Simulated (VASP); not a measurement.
**Dielectric function of MgO (Periclase)**

Wanted: where MgO (Periclase) absorbs light, and how strongly it screens. The cell is of the rock-salt type, one of the forms listed for this formula. The start is a cell from a database of measured crystal structures.

Method: PBE; plane waves and PAW (Mg, O), in the first sound run; inputs show where later runs differ, in VASP 6.6.1.

**What experiment says.**

For MgO, rocksalt (wedged single crystal slab, 295 K), “Infrared Optical Properties of Ferropericlase (Mg1-xFexO): Experiment and Theory” (2007, arxiv:0704.2267) gives, by infrared reflectance, oscillator fit: ε∞ (high-frequency dielectric constant) 2.95 ± 0.1.

The database entry behind the starting cell differs from later determinations by our own check (about 0.1 % long), so it need not match the best structure at ambient conditions.

### 1. Starting point

It takes space group Fm-3m (No. 225, cubic). The conventional cell has a = 4.217 Å, b = 4.217 Å, c = 4.217 Å, α = 90.00°, β = 90.00°, γ = 90.00°. Nearest to Mg lie 6 O at 2.11 Å. O has 6 Mg at 2.11 Å nearest. Farther neighbours and most contacts between anions are not listed.

Coordinates:

```xyz
2
Lattice="0.0000 2.1085 2.1085 2.1085 0.0000 2.1085 2.1085 2.1085 0.0000" Properties=species:S:1:pos:R:3 pbc="T T T"
Mg    0.0000    0.0000    0.0000
O     2.1085    2.1085    2.1085
```

### 2. Ground state

The ground state comes first.

Input file INCAR:

```
SYSTEM = MgO
PREC = Accurate
ENCUT = 520
EDIFF = 1E-07
NELM = 100
ISMEAR = 0
SIGMA = 0.05
LREAL = .FALSE.
ALGO = Normal
GGA = PE
NBANDS = 10
LORBIT = 11
LWAVE = .FALSE.
LCHARG = .FALSE.
KPAR = 4
```

Input file POSCAR:

```
MgO
1.0
    0.0000000000      2.1085000000      2.1085000000
    2.1085000000      0.0000000000      2.1085000000
    2.1085000000      2.1085000000      0.0000000000
Mg O
1 1
Direct
    0.0000000000      0.0000000000      0.0000000000
    0.5000000000      0.5000000000      0.5000000000
```

Input file KPOINTS:

```
Automatic mesh
0
Gamma
9 9 9
0 0 0
```

The projector-augmented-wave data sets are Mg and O (PBE family, release 64).

Command:

```
$ mpirun -np 4 vasp_std
```

Output:

```text
[banner, memory and clock lines left out]
running    4 mpi-ranks, on    1 nodes
 distrk:  each k-point on    1 cores,    4 groups
 distr:  one band on    1 cores,    1 groups

 POSCAR found type information on POSCAR MgO
 POSCAR found :  2 types and       2 ions
 LDA part: xc-table for (Slater+PW92), standard interpolation
 POSCAR, INCAR and KPOINTS ok, starting setup
 FFT: planning ... GRIDC
 FFT: planning ... GRID_SOFT
 FFT: planning ... GRID
 WAVECAR not read
 entering main loop
       N       E                     dE             d eps       ncg     rms          rms(c)
DAV:   1     0.166234358136E+02    0.16623E+02   -0.46996E+03   788   0.713E+02
DAV:   2    -0.127920230463E+02   -0.29415E+02   -0.28641E+02   756   0.142E+02
DAV:   3    -0.134654926570E+02   -0.67347E+00   -0.67309E+00   842   0.202E+01
DAV:   4    -0.134669060948E+02   -0.14134E-02   -0.14134E-02   760   0.106E+00
DAV:   5    -0.134669105030E+02   -0.44082E-05   -0.44082E-05   804   0.594E-02    0.722E+00
DAV:   6    -0.119255319200E+02    0.15414E+01   -0.90943E+00   708   0.179E+01    0.224E+00
DAV:   7    -0.119126936037E+02    0.12838E-01   -0.49424E-02   744   0.218E+00    0.133E+00
DAV:   8    -0.119073622234E+02    0.53314E-02   -0.26441E-02   712   0.200E+00    0.205E-01
DAV:   9    -0.119071293441E+02    0.23288E-03   -0.34056E-04   792   0.142E-01    0.124E-01
DAV:  10    -0.119071555562E+02   -0.26212E-04   -0.39241E-04   748   0.161E-01    0.736E-03
DAV:  11    -0.119071569900E+02   -0.14338E-05   -0.16790E-06   778   0.117E-02    0.521E-03
DAV:  12    -0.119071569141E+02    0.75884E-07   -0.64613E-07   774   0.688E-03
   1 F= -.11907157E+02 E0= -.11907157E+02  d E =-.154038E-21
```

Run time: 2.2 s. Hardware: 4 MPI ranks of Intel Xeon 6975P-C (Granite Rapids), shared host; peak memory 0.51 GiB; 6.1 s of CPU time.

The logs omit lines about the potential files and the build; timing stands in the text.

From OUTCAR (step 2):

```text
ion  position               nearest neighbor table
   1  0.000  0.000  0.000-   2 2.11   2 2.11   2 2.11   2 2.11   2 2.11   2 2.11
   2  0.500  0.500  0.500-   1 2.11   1 2.11   1 2.11   1 2.11   1 2.11   1 2.11

  LATTYP: Found a face centered cubic cell.
 ALAT       =     4.2170000000

 Subroutine GETGRP returns: Found 48 space group operations
 (whereof 48 operations were pure point group operations)

The static configuration has the point symmetry O_h .

 Found     35 irreducible k-points:

   k-points           NKPTS =     35   k-points in BZ     NKDIM =     35   number of bands    NBANDS=     10

   dimension x,y,z NGX =    24 NGY =   24 NGZ =   24
   dimension x,y,z NGXF=    48 NGYF=   48 NGZF=   48

   ENCUT  =  520.0 eV  38.22 Ry    6.18 a.u.   5.54  5.54  5.54*2*pi/ulx,y,z

   NELECT =       8.0000    total number of electrons

 k-points in reciprocal lattice and weights: Automatic mesh
   0.00000000  0.00000000  0.00000000       0.001
   0.11111111  0.00000000  0.00000000       0.011
   0.22222222  0.00000000  0.00000000       0.011
   0.33333333  0.00000000  0.00000000       0.011
   0.44444444  0.00000000  0.00000000       0.011
   0.11111111  0.11111111  0.00000000       0.008
   0.22222222  0.11111111  0.00000000       0.033
   0.33333333  0.11111111  0.00000000       0.033
   0.44444444  0.11111111  0.00000000       0.033
[...]
-0.33333333  0.44444444  0.11111111       0.033
  -0.33333333  0.44444444  0.22222222       0.033

 average (electrostatic) potential at core
       1 -35.0569       2 -69.5882

 E-fermi :   3.4814

 k-point     1 :       0.0000    0.0000    0.0000
  band No.  band energies     occupation
      1     -14.0848      2.00000
      2       3.1606      2.00000
      3       3.1606      2.00000
      4       3.1606      2.00000
      5       7.8529      0.00000
      6      18.9406      0.00000
      7      18.9406      0.00000
      8      18.9406      0.00000
      9      22.8479      0.00000
    ...

 k-point     2 :       0.1111    0.0000    0.0000
  band No.  band energies     occupation
      1     -13.9556      2.00000
      2       2.3793      2.00000
      3       3.0786      2.00000
      4       3.0786      2.00000
      5       8.6060      0.00000
      6      17.4992      0.00000
      7      19.2300      0.00000
      8      19.2300      0.00000
      9      23.7751      0.00000
    ...

 k-point     3 :       0.2222    0.0000    0.0000
  band No.  band energies     occupation
      1     -13.6089      2.00000
      2       0.8848      2.00000
      3       2.8787      2.00000
      4       2.8787      2.00000
      5       9.9311      0.00000
      6      15.9434      0.00000
      7      19.7324      0.00000
      8      19.7324      0.00000
      9      23.1785      0.00000
    ...

  Total        0.3937889      0.3937889      0.3937889      0.0000000     -0.0000000      0.0000000
  in kB       33.6529581     33.6529581     33.6529581      0.0000000     -0.0000000      0.0000000
  external PRESSURE =      33.6529581 kB  Pullay stress =       0.0000000 kB

  energy-cutoff  :      520.00
  volume of cell :       18.75
      direct lattice vectors                 reciprocal lattice vectors
     0.000000000  2.108500000  2.108500000    -0.237135404  0.237135404  0.237135404
     2.108500000  0.000000000  2.108500000     0.237135404 -0.237135404  0.237135404
     2.108500000  2.108500000  0.000000000     0.237135404  0.237135404 -0.237135404

 POSITION                                       TOTAL-FORCE (eV/Angst)
 -----------------------------------------------------------------------------------
      0.00000      0.00000      0.00000         0.000000      0.000000     -0.000000
      2.10850      2.10850      2.10850        -0.000000     -0.000000      0.000000
 -----------------------------------------------------------------------------------
    total drift:                               -0.000000     -0.000000      0.000000

  FREE ENERGIE OF THE ION-ELECTRON SYSTEM (eV)
  ---------------------------------------------------
  free  energy   TOTEN  =       -11.9071569141 eV

  energy  without entropy=      -11.9071569141  energy(sigma->0) =      -11.90715691

 total charge
# of ion       s       p       d       tot
------------------------------------------
    1        0.148   0.178   0.079   0.405
    2        1.542   3.559   0.000   5.101
--------------------------------------------------
tot          1.690   3.737   0.079   5.505

[... 3 further parts left out ...]
```

The gap is read on the k-mesh alone, so it is an upper bound where the band edges lie off the mesh.

Numbers from this step:

```yaml
free_energy_toten: -11.91 eV
fermi_energy: 3.481 eV
pressure: 3.365 GPa
gap_on_the_k_mesh: 4.692 eV
least_direct_gap_on_the_k_mesh: 4.692 eV
```

The cell has a gap of 4.69 eV on this mesh and a pressure of +3.4 GPa, which holds the misfit of the given cell and coordinates with this functional, and any error of cutoff, mesh and data sets.

### 3. Spectrum

LOPTICS sums the direct transitions; the mesh is finer and NBANDS larger than for the ground state.

Edit INCAR of step 2 so:

```diff
@@ -10,4 +10,3 @@
 GGA = PE
-NBANDS = 10
-LORBIT = 11
+NBANDS = 16
 LWAVE = .FALSE.
@@ -15 +14,4 @@
 KPAR = 4
+LOPTICS = .TRUE.
+NEDOS = 2000
+CSHIFT = 0.2
```

POSCAR is that of step 2.

Input file KPOINTS:

```
Automatic mesh
0
Gamma
14 14 14
0 0 0
```

Command:

```
$ mpirun -np 4 vasp_std
```

Output:

```text
[... set-up lines as in an earlier step ...]
 entering main loop
       N       E                     dE             d eps       ncg     rms          rms(c)
DAV:   1     0.165012764249E+02    0.16501E+02   -0.42563E+03  3616   0.442E+02
DAV:   2    -0.128461545922E+02   -0.29347E+02   -0.28598E+02  4544   0.116E+02
DAV:   3    -0.134655392421E+02   -0.61938E+00   -0.61913E+00  3984   0.134E+01
DAV:   4    -0.134668947902E+02   -0.13555E-02   -0.13555E-02  4200   0.696E-01
DAV:   5    -0.134668984603E+02   -0.36701E-05   -0.36701E-05  4056   0.344E-02    0.722E+00
DAV:   6    -0.119218988635E+02    0.15450E+01   -0.74672E+00  3648   0.112E+01    0.217E+00
DAV:   7    -0.119134969972E+02    0.84019E-02   -0.66162E-02  3904   0.159E+00    0.137E+00
DAV:   8    -0.119080525354E+02    0.54445E-02   -0.32763E-02  3544   0.140E+00    0.331E-01
DAV:   9    -0.119072155127E+02    0.83702E-03   -0.12995E-03  4192   0.190E-01    0.149E-01
DAV:  10    -0.119071473704E+02    0.68142E-04   -0.42175E-04  3728   0.122E-01    0.814E-03
DAV:  11    -0.119071505063E+02   -0.31359E-05   -0.46865E-06  4272   0.126E-02    0.532E-03
DAV:  12    -0.119071503526E+02    0.15372E-06   -0.20892E-07  4072   0.239E-03    0.130E-03
DAV:  13    -0.119071503084E+02    0.44191E-07   -0.10204E-07  2176   0.156E-03
   1 F= -.11907150E+02 E0= -.11907150E+02  d E =-.486297E-12
 optical routines
 imaginary and real dielectric function
 recalculating local potential from charge density
 direction            1
 direction            2
 direction            3
```

Elapsed: 5.6 s, on 4 MPI ranks; peak memory 0.68 GiB; 20 s of CPU time.

From OUTCAR (step 3):

```text
The static configuration has the point symmetry O_h .

 Found    104 irreducible k-points:

   k-points           NKPTS =    104   k-points in BZ     NKDIM =    104   number of bands    NBANDS=     16

   NELECT =       8.0000    total number of electrons

 E-fermi :   3.3725

 k-point     1 :       0.0000    0.0000    0.0000
  band No.  band energies     occupation
      1     -14.0850      2.00000
      2       3.1605      2.00000
      3       3.1605      2.00000
      4       3.1605      2.00000
      5       7.8529      0.00000
      6      18.9406      0.00000
      7      18.9406      0.00000
      8      18.9406      0.00000
      9      22.8479      0.00000
    ...

 k-point     2 :       0.0714    0.0000    0.0000
  band No.  band energies     occupation
      1     -14.0308      2.00000
      2       2.8057      2.00000
      3       3.1256      2.00000
      4       3.1256      2.00000
      5       8.1975      0.00000
      6      18.1859      0.00000
      7      19.0667      0.00000
      8      19.0667      0.00000
      9      23.8428      0.00000
    ...

  Total        0.3946963      0.3946963      0.3946963      0.0000000      0.0000000     -0.0000000
  in kB       33.7304994     33.7304994     33.7304994      0.0000000      0.0000000     -0.0000000
  external PRESSURE =      33.7304994 kB  Pullay stress =       0.0000000 kB

 POSITION                                       TOTAL-FORCE (eV/Angst)
 -----------------------------------------------------------------------------------
      0.00000      0.00000      0.00000         0.000000      0.000000      0.000000
      2.10850      2.10850      2.10850        -0.000000     -0.000000     -0.000000
 -----------------------------------------------------------------------------------
    total drift:                               -0.000000     -0.000000      0.000000

  FREE ENERGIE OF THE ION-ELECTRON SYSTEM (eV)
  ---------------------------------------------------
  free  energy   TOTEN  =       -11.9071503084 eV

  energy  without entropy=      -11.9071503084  energy(sigma->0) =      -11.90715031

 plasma frequency squared (from intraband transitions) (eV^2)
  --------------------------------------------------------------------------------------
       0.000       0.000      -0.000
       0.000       0.000       0.000
      -0.000       0.000       0.000

[... 6 parts as in an earlier step ...]

[... 6 further parts left out ...]
```

These are independent-particle spectra without excitons or local fields, and fine structure depends on the mesh and on CSHIFT.

This step gave:

```
Fermi energy : 3.373 eV
pressure     : 3.373 GPa
```

The imaginary dielectric function, xx has structure finer than the step of the table below, so its rows give means over 1 eV, whole bins alone (the curve runs from 0 to 25.0 eV). Peaks (eV: height): 11.0: 5.26, 15.2: 3.35.

Absorption under the direct gap is the tail of the CSHIFT broadening, and fine structure depends on the mesh. Imaginary dielectric function, xx against photon energy; means over each step:

photon energy (eV), imaginary dielectric function, xx and a bar:
```
        1       0.01 
        2       0.02 
        3       0.04 
        4       0.09 #
        5       0.48 ###
        6       0.93 ######
        7       1.32 #########
        8       2.06 ##############
        9       3.07 #####################
       10       3.02 ####################
       11       4.46 ##############################
       12       3.35 #######################
       13       2.56 #################
       14       2.47 #################
       15       3.10 #####################
       16       2.71 ##################
       17       2.33 ################
       18       2.07 ##############
       19       1.06 #######
       20       0.72 #####
       21       0.76 #####
       22       0.55 ####
       23       0.41 ###
       24       0.32 ##
```

Table of real dielectric function, xx by photon energy:

| photon energy (eV) | real dielectric function, xx |
| --- | --- |
| 0 | 3.16 |
| 1 | 3.19 |
| 2 | 3.26 |
| 3 | 3.39 |
| 4 | 3.65 |
| 5 | 4.15 |
| 6 | 3.88 |
| 7 | 3.91 |
| 8 | 4.42 |
| 9 | 3.38 |
| 10 | 3.50 |
| 11 | 2.56 |
| 12 | 1.03 |
| 13 | 0.752 |
| 14 | 1.21 |
| 15 | 1.08 |
| 16 | -0.0496 |
| 17 | -0.222 |
| 18 | -0.840 |
| 19 | -0.744 |
| 20 | -0.205 |
| 21 | -0.228 |
| 22 | -0.0866 |
| 23 | 0.0714 |
| 24 | 0.163 |

(Continued in part 2 of 3.)

[Lines on the potential files, build, host, timing and source positions are cut from VASP's logs without a mark.]

[Logs are printed without paths, hosts, clocks, repeated set-up lines and the standing remarks that a program may print on its own settings, such as how far it seeks lower states.]

[Hosts, paths, dates, database ids (printed as entryN), source tags and the programs' standing remarks are cut or masked in the printed files.]
